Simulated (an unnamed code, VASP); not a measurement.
# AgCl in two plane-wave programs, part 2 of 2

Wanted: the spread between two codes on one cell, functional and k mesh. The cell is taken from a series of runs on this material, whose earlier steps may have relaxed, scaled, displaced or heated it; both programs get it as it stands.

VASP 6.6.1 and the unnamed code.

So far: Starting point; VASP: single point, HF with an exact-exchange share of 1.

**3. The unnamed code: single point, HF with an exact-exchange share of 1**

Level of this step: the unnamed code beside VASP: Kohn-Sham DFT, plane waves, HF (unnamed code).

The unnamed code runs on its default PAW (the set named soft_2) files.

The same cell, functional and mesh now go to the unnamed code, which takes its cutoff from its data sets.

Input file input.yaml:

```yaml
crystal:
  lattice:
    - [0.0, 2.7726629968, 2.7726629968]
    - [2.7726629968, 0.0, 2.7726629968]
    - [2.7726629968, 2.7726629968, 0.0]
  atoms:
    - { symbol: Ag, position: [0.0, 0.0, 0.0] }
    - { symbol: Cl, position: [0.5, 0.5, 0.5] }
kpoints:
  mp_grid: { grid: [4, 4, 4] }
  band_path:
    path:
      - [0.0, 0.0, 0.0]
      - [0.5, 0.0, 0.5]
      - [0.625, 0.25, 0.625]
      - [0.375, 0.375, 0.75]
      - [0.5, 0.5, 0.5]
      - [0.5, 0.25, 0.75]
      - [0.0375, 0.0375, 0.075]
    npoints: 1
hamiltonian:
  xc: hf
scf:
  occupations: { method: fixed }
  n_extra_bands: 4
output:
  eigenvalues: true
```

Command:

```sh
$ dft run input.yaml --threads 3 --pin off --max-ram 92160MiB --backend cuda --events-out ev --progress --plain --runs-dir out --devices 1 --max-vram 13GiB
```

Numbers of over 12 decimals in the logs are rounded to 6 here.

The program printed:

```text
scf.n_extra_bands = 4 over 13 filled bands (N_el = 26.0): the run solves 17 bands
GPUs: using 1 of 1 available (devices: 1).
Engine: dft, x86_64-unknown-linux-gnu
Pseudopotentials: kind: paw
Pseudopotential: Ag, paw, valence charge 19, recommended cutoff 420 eV (normal), Ag.paw
Pseudopotential: Cl, paw, valence charge 7, recommended cutoff 420 eV (normal), Cl.paw
Functional definition: HF
  exchange = exact_x
  correlation = 0
davidson cushion auto → on  (no smearing: the cushion is to keep the highest requested band from converging to the state above it; pin scf.eigensolver.cushion to override)
device memory: the entry about to start is reckoned to put 0.8 GiB on a device that reports 41.7 GiB free (of which the cap on the GPU budget leaves the run 13.0 GiB)
GPU FFT provider: cuFFT
GPU libraries: cuBLAS 13.8.2, cuFFT 12.4.0, cuSOLVER 12.3.4
Crystal: 2 atoms, lattice volume = 42.631 Å³
Basis set: ecut = 420 eV, 869 PW (Γ)
Bands: 17, of which v1, the nominal top of the filled ones, is band 13 counted from 1 (12 counted from 0)
Symmetry: 48 space group operations
Space group: Fm-3m (ITA 225), of the structure as read, at distance tolerance 3.5e-5 Å
k-points: 8 of 64
Non-local potential: Ag, projectors of the file, l = 0: 3, l = 1: 2, l = 2: 2, l = 3: 1
Non-local potential: Cl, projectors of the file, l = 0: 2, l = 1: 2, l = 2: 2
PAW form: soft (Blöchl's): semilocal exchange-correlation on the pseudo side does not see the compensation charge
PAW frozen core: Ag, regenerated for the run's functional, and the local potential with it (the file was generated under x = pbe(κ = 0.804, μ = 0.219515), c = pbe(β = 0.066725))
PAW frozen core: Cl, regenerated for the run's functional, and the local potential with it (the file was generated under x = pbe(κ = 0.804, μ = 0.219515), c = pbe(β = 0.066725))
PAW one-centre angular grid: Ag, 590 points (default); XC on 64 Gauss nodes
PAW one-centre angular grid: Cl, 110 points (default); XC on 64 Gauss nodes
Initial density: superposition of atomic densities (neutral atoms: chi_scale 0, normalization atom), corrected by the library's trained network
Initial wavefunctions: pseudopotential atomic-orbital guess
GPU buffer pool allocated for 19683 grid points (all kernels)
GPU transforms: local potential and band sums: pruned to the plane-wave sphere, on 25×27×27
Functional: x = pbe(κ = 0.804, μ = 0.219515), c = none, warm-up for x = 0 pbe(κ = 0.804, μ = 0.219515) + 1 exact, c = none
SCF iter   1: F=—  HF=-8584.386042 eV  |F-HF|=—  |Δ(HF+E_count)|=         —  Δρ=1.37e-2  dr2=6.62e-2  ethr=1.77e-3  ⟨swp⟩=7.5  Hψ=604  notcnv=0
preconditioner: auto → none  [insulator: Δε(μ)=0.844 eV  Ē_g=10.894 eV  n_scr=14 (ndim 8)  ℏωp=24.1 eV  f_vac=0.036]
SCF iter   2: F=—  HF=-8584.371404 eV  |F-HF|=—  |Δ(HF+E_count)|=   1.46e-2  Δρ=6.28e-3  dr2=1.85e-2  ethr=2.55e-4  ⟨swp⟩=3.1  Hψ=420  notcnv=0
iter 3 solved again at ethr=7.18e-7 eV; its pass at ethr=7.10e-5 eV (dr2=1.87e-4 eV) is discarded
SCF iter   3: F=—  HF=-8584.365793 eV  |F-HF|=—  |Δ(HF+E_count)|=   5.61e-3  Δρ=8.03e-4  dr2=1.88e-4  ethr=7.18e-7  ⟨swp⟩=3.0  Hψ=683  notcnv=0
SCF iter   4: F=-8584.365924 eV  HF=-8584.365927 eV  |F-HF|=3.20e-6  |Δ(HF+E_count)|=   1.35e-4  Δρ=2.27e-4  dr2=1.54e-5  ethr=7.18e-7  ⟨swp⟩=3.0  Hψ=376  notcnv=0
SCF 1 stopped early in 4 iterations: F = -8584.365924 eV  dr2 = 1.54e-5
  greatest PAW one-centre occupation: 1.000 electrons in one spin orbital (limit 2), on the Ag atom at site 0 (counted from 0), in its partial waves of l = 0
device memory: the entry about to start is reckoned to put 1.5 GiB on a device that reports 41.4 GiB free (of which the cap on the GPU budget leaves the run 13.0 GiB)
GPU FFT provider: cuFFT
GPU libraries: cuBLAS 13.8.2, cuFFT 12.4.0, cuSOLVER 12.3.4
Initial density: handed on by an earlier stage of this run
Initial wavefunctions: those handed on with the density
GPU buffer pool allocated for 19683 grid points (all kernels)
GPU transforms: local potential and band sums: pruned to the plane-wave sphere, on 25×27×27
Functional: x = 0 pbe(κ = 0.804, μ = 0.219515) + 1 exact, c = none
Exchange kernel: α = 1.0000, full range, Wigner–Seitz truncation, v(0) = 6768.8198 eV·Å³, q-mesh 4×4×4, nearest image of the exchange supercell L = 15.68 Å, pair-density grid 18×18×18, without the augmentation charges, whose exchange is taken in its separable form by FFT convolution over the k-point mesh (sized by the pseudopotential files, 24×24×24 at the most), smooth part of the exact exchange by density-matrix convolution in up to 1.03 GiB of GPU memory as planned if the GPU has room (build and FFT work areas not counted)
Frozen-core exchange: fock
SCF iter   1: F=—  HF=-8599.947690 eV  |F-HF|=—  |Δ(HF+E_count)|=         —  Δρ=2.07e-2  dr2=1.71e-1  ethr=5.92e-7  ⟨swp⟩=6.2  Hψ=702  notcnv=0
preconditioner: auto → none  [insulator: Δε(μ)=9.535 eV  Ē_g=22.331 eV  n_scr=14 (ndim 8)  ℏωp=24.1 eV  f_vac=0.039]
SCF iter   2: F=—  HF=-8599.866688 eV  |F-HF|=—  |Δ(HF+E_count)|=   8.10e-2  Δρ=7.06e-3  dr2=1.20e-1  ethr=5.92e-7  ⟨swp⟩=4.4  Hψ=564  notcnv=0
SCF iter   3: F=—  HF=-8600.193134 eV  |F-HF|=—  |Δ(HF+E_count)|=   3.26e-1  Δρ=8.56e-3  dr2=4.64e-2  ethr=5.92e-7  ⟨swp⟩=4.9  Hψ=603  notcnv=0
SCF iter   4: F=—  HF=-8600.223453 eV  |F-HF|=—  |Δ(HF+E_count)|=   3.03e-2  Δρ=5.23e-3  dr2=1.29e-2  ethr=5.92e-7  ⟨swp⟩=4.2  Hψ=537  notcnv=0
SCF iter   5: F=—  HF=-8600.220933 eV  |F-HF|=—  |Δ(HF+E_count)|=   2.52e-3  Δρ=8.92e-4  dr2=7.21e-4  ethr=5.92e-7  ⟨swp⟩=4.0  Hψ=538  notcnv=0
[...]
SCF 2 stopped early in 6 iterations: F = -8600.221216 eV  dr2 = 3.44e-4
  greatest PAW one-centre occupation: 1.007 electrons in one spin orbital (limit 2), on the Ag atom at site 0 (counted from 0), in its partial waves of l = 1
hybrid outer 1: dexx = +5.612e-1 eV, tail = 4.41e-3 eV
GPU FFT provider: cuFFT
GPU libraries: cuBLAS 13.8.2, cuFFT 12.4.0, cuSOLVER 12.3.4
GPU buffer pool allocated for 19683 grid points (all kernels)
GPU transforms: local potential and band sums: pruned to the plane-wave sphere, on 25×27×27
Exchange kernel: α = 1.0000, full range, Wigner–Seitz truncation, v(0) = 6768.8198 eV·Å³, q-mesh 4×4×4, nearest image of the exchange supercell L = 15.68 Å, pair-density grid 18×18×18, without the augmentation charges, whose exchange is taken in its separable form by FFT convolution over the k-point mesh (sized by the pseudopotential files, 24×24×24 at the most), smooth part of the exact exchange by density-matrix convolution in up to 1.03 GiB of GPU memory as planned if the GPU has room (build and FFT work areas not counted)
Frozen-core exchange: fock
SCF iter   1: F=—  HF=-8600.226258 eV  |F-HF|=—  |Δ(HF+E_count)|=         —  Δρ=6.51e-4  dr2=4.69e-5  ethr=8.49e-5  ⟨swp⟩=3.0  Hψ=353  notcnv=0
preconditioner: auto → none  [insulator: Δε(μ)=10.403 eV  Ē_g=22.259 eV  n_scr=14 (ndim 8)  ℏωp=24.1 eV  f_vac=0.057]
SCF iter   2: F=—  HF=-8600.226293 eV  |F-HF|=—  |Δ(HF+E_count)|=   3.53e-5  Δρ=2.91e-4  dr2=1.66e-5  ethr=1.43e-7  ⟨swp⟩=3.8  Hψ=449  notcnv=0
SCF iter   3: F=—  HF=-8600.226293 eV  |F-HF|=—  |Δ(HF+E_count)|=   5.62e-7  Δρ=1.26e-4  dr2=3.67e-6  ethr=5.66e-8  ⟨swp⟩=3.1  Hψ=350  notcnv=0
SCF iter   4: F=—  HF=-8600.226292 eV  |F-HF|=—  |Δ(HF+E_count)|=   9.42e-7  Δρ=5.02e-5  dr2=9.95e-7  ethr=1.38e-8  ⟨swp⟩=3.2  Hψ=397  notcnv=0
iter 5 solved again at ethr=6.89e-11 eV; its pass at ethr=3.37e-9 eV (dr2=1.79e-8 eV) is discarded
SCF iter   5: F=-8600.226291 eV  HF=-8600.226291 eV  |F-HF|=1.83e-8  |Δ(HF+E_count)|=   6.18e-7  Δρ=8.02e-6  dr2=2.49e-8  ethr=6.89e-11  ⟨swp⟩=2.1  Hψ=717  notcnv=0
SCF 3 converged in 5 iterations: F = -8600.226291 eV  dr2 = 2.49e-8
  greatest PAW one-centre occupation: 1.008 electrons in one spin orbital (limit 2), on the Ag atom at site 0 (counted from 0), in its partial waves of l = 1
hybrid outer 2: dexx = +1.692e-4 eV, tail = 4.25e-5 eV, Δε = 5.70e-2 eV (about 7.26e-3 eV left of the loop's levels)
GPU FFT provider: cuFFT
GPU libraries: cuBLAS 13.8.2, cuFFT 12.4.0, cuSOLVER 12.3.4
GPU buffer pool allocated for 19683 grid points (all kernels)
GPU transforms: local potential and band sums: pruned to the plane-wave sphere, on 25×27×27
Exchange kernel: α = 1.0000, full range, Wigner–Seitz truncation, v(0) = 6768.8198 eV·Å³, q-mesh 4×4×4, nearest image of the exchange supercell L = 15.68 Å, pair-density grid 18×18×18, without the augmentation charges, whose exchange is taken in its separable form by FFT convolution over the k-point mesh (sized by the pseudopotential files, 24×24×24 at the most), smooth part of the exact exchange by density-matrix convolution in up to 1.03 GiB of GPU memory as planned if the GPU has room (build and FFT work areas not counted)
Frozen-core exchange: fock
SCF iter   1: F=—  HF=-8600.226394 eV  |F-HF|=—  |Δ(HF+E_count)|=         —  Δρ=8.46e-5  dr2=1.12e-6  ethr=8.17e-7  ⟨swp⟩=3.0  Hψ=332  notcnv=0
preconditioner: auto → none  [insulator: Δε(μ)=10.400 eV  Ē_g=22.257 eV  n_scr=14 (ndim 8)  ℏωp=24.1 eV  f_vac=0.057]
SCF iter   2: F=—  HF=-8600.226396 eV  |F-HF|=—  |Δ(HF+E_count)|=   1.41e-6  Δρ=5.27e-5  dr2=3.84e-7  ethr=3.13e-9  ⟨swp⟩=3.2  Hψ=426  notcnv=0
iter 3 solved again at ethr=6.03e-11 eV; its pass at ethr=1.32e-9 eV (dr2=1.57e-8 eV) is discarded
SCF iter   3: F=-8600.226396 eV  HF=-8600.226396 eV  |F-HF|=1.62e-8  |Δ(HF+E_count)|=   2.28e-7  Δρ=7.20e-6  dr2=2.69e-8  ethr=6.03e-11  ⟨swp⟩=2.5  Hψ=713  notcnv=0
SCF 4 converged in 3 iterations: F = -8600.226396 eV  dr2 = 2.69e-8
hybrid outer 3: dexx = +4.229e-6 eV, tail = 4.40e-7 eV, Δε = 7.74e-3 eV (about 1.10e-3 eV left of the loop's levels)
device memory: the entry about to start is reckoned to put 0.3 GiB on a device that reports 34.8 GiB free (of which the cap on the GPU budget leaves the run 13.0 GiB)
NSCF: frozen V_eff on 7 k-points
hybrid SCF converged: 3 outer / 14 inner (+4 warm-up), last move |dexx| = 4.23e-6 eV, tail = 4.40e-7 eV
Stability not checked: this state was not tested for a lower state beside it, because the functional holds exact exchange (a hybrid, or Hartree-Fock), whose exchange loop this test does not read (fock_operator; see scf.lower_state_search)
Free energy (F): -8600.226397 eV
Frozen-core exchange: fock
Harris-Foulkes:  -8600.226397 eV  (|F-HF|=1.62e-8)
Internal energy: -8600.226397 eV  (E = F + TS)
E sigma→0 (E₀):  -8600.226397 eV
Fermi energy:    3.622115 eV
--- Per-component energies (eV) ---
  E_band       = -602.486569
  E_kinetic    = 694.876124
  E_local      = -3224.319124  (includes V_loc(G=0)·N_el)
  E_nonlocal   = 111.172611
  E_hartree    = 1425.872970
  E_xc         = 0.000000
  E_vxc        = 0.000000  (∫ρ·V_xc dr)
  E_exx        = -428.974324  (= α·E_x^exact, valence–valence)
  E_paw        = -4359.432099  (= ΣΔE_a)
  E_vpaw       = -178.017067  (= ΣTr[D̂ρ^β])
  E_aug_tail   = 0.000399  (compensation charges beyond the density's cutoff)
  E_ewald      = -2817.000242
  E_core_change = -2.422711  (= ΣΔE_core)
  E_smearing   = -0.000000  (= −TS)
  E_closure    = -0.000000  (closes the sum)
  Σ components = -8600.226397   (vs F -8600.226397, Δ=0.00e0)
--- Band table (eV; the first three rows and the last of 8) ---
  k-point 0: bands = [... 9 lower, -0.5925, 1.6049, 1.6049, 1.6049, 14.0227, 24.1867, 24.1867, 24.1867]
  k-point 1: bands = [... 9 lower, -0.4310, 0.8317, 2.7608, 2.7608, 16.0603, 21.1443, 22.7842, 22.7842]
  k-point 2: bands = [... 9 lower, -0.2523, 0.7356, 3.6221, 3.6221, 16.8663, 21.1085, 21.1085, 21.1600]
  k-point 7: bands = [... 9 lower, -0.1249, 0.5955, 0.5955, 2.1607, 17.9994, 20.9949, 20.9949, 21.7736]
```

Elapsed: 17 s, on 1 × NVIDIA H100 80GB HBM3 (shared by up to 6 runs) with 3 threads of AMD EPYC 7R13 (Zen 3), shared host; peak memory 1.1 GiB.

**4. Side by side**

Known differences besides the potentials themselves: exact exchange at q = 0 is treated differently, which shows on coarse meshes; VASP keeps PBE cores, the unnamed code makes them for the functional; fixed occupations in the unnamed code, narrow Gaussian smearing in VASP; the data sets hold 26 valence electrons in the unnamed code (on its default PAW (the set named soft_2) files) and 18 in VASP; the cutoff is 420 eV in the unnamed code and 400 eV in VASP; VASP takes a coarser grid for exact exchange (PRECFOCK = Fast). Total energies have different zeros and are not compared.

The two programs side by side:

| quantity | unnamed code | VASP | difference |
| --- | --- | --- | --- |
| gap on the k mesh (eV) | 10.401 | 10.365 | +0.036 |

A gap on the mesh is an upper bound, since the band edges may lie between its points.

**5. Summary of results**

```yaml
difference_in_gap_on_the_k_mesh_single_point_hf_with_an_exact_exchange_share_of_1: 0.036 eV
```

In words: The difference in gap on the k mesh is 0.036 eV (single point, HF with an exact-exchange share of 1), within the 0.08 eV picked in this series as the mark of a large difference. The data sets hold unlike numbers of valence electrons (26 in the unnamed code and 18 in VASP), so part of the differences may come from the potentials. Such differences can come from data sets, numerical settings and the points named under the comparisons, not from the functional's error against experiment.

[Lines on the potential files, build, host, timing and source positions are cut from VASP's logs without a mark.]

[Logs are printed without paths, hosts, clocks, repeated set-up lines and the standing remarks that a program may print on its own settings, such as how far it seeks lower states.]

[Hosts, paths, dates, database ids (printed as entryN), source tags and the programs' standing remarks are cut or masked in the printed files.]

[VASP runs that did not converge can be left out without a line of their own.]
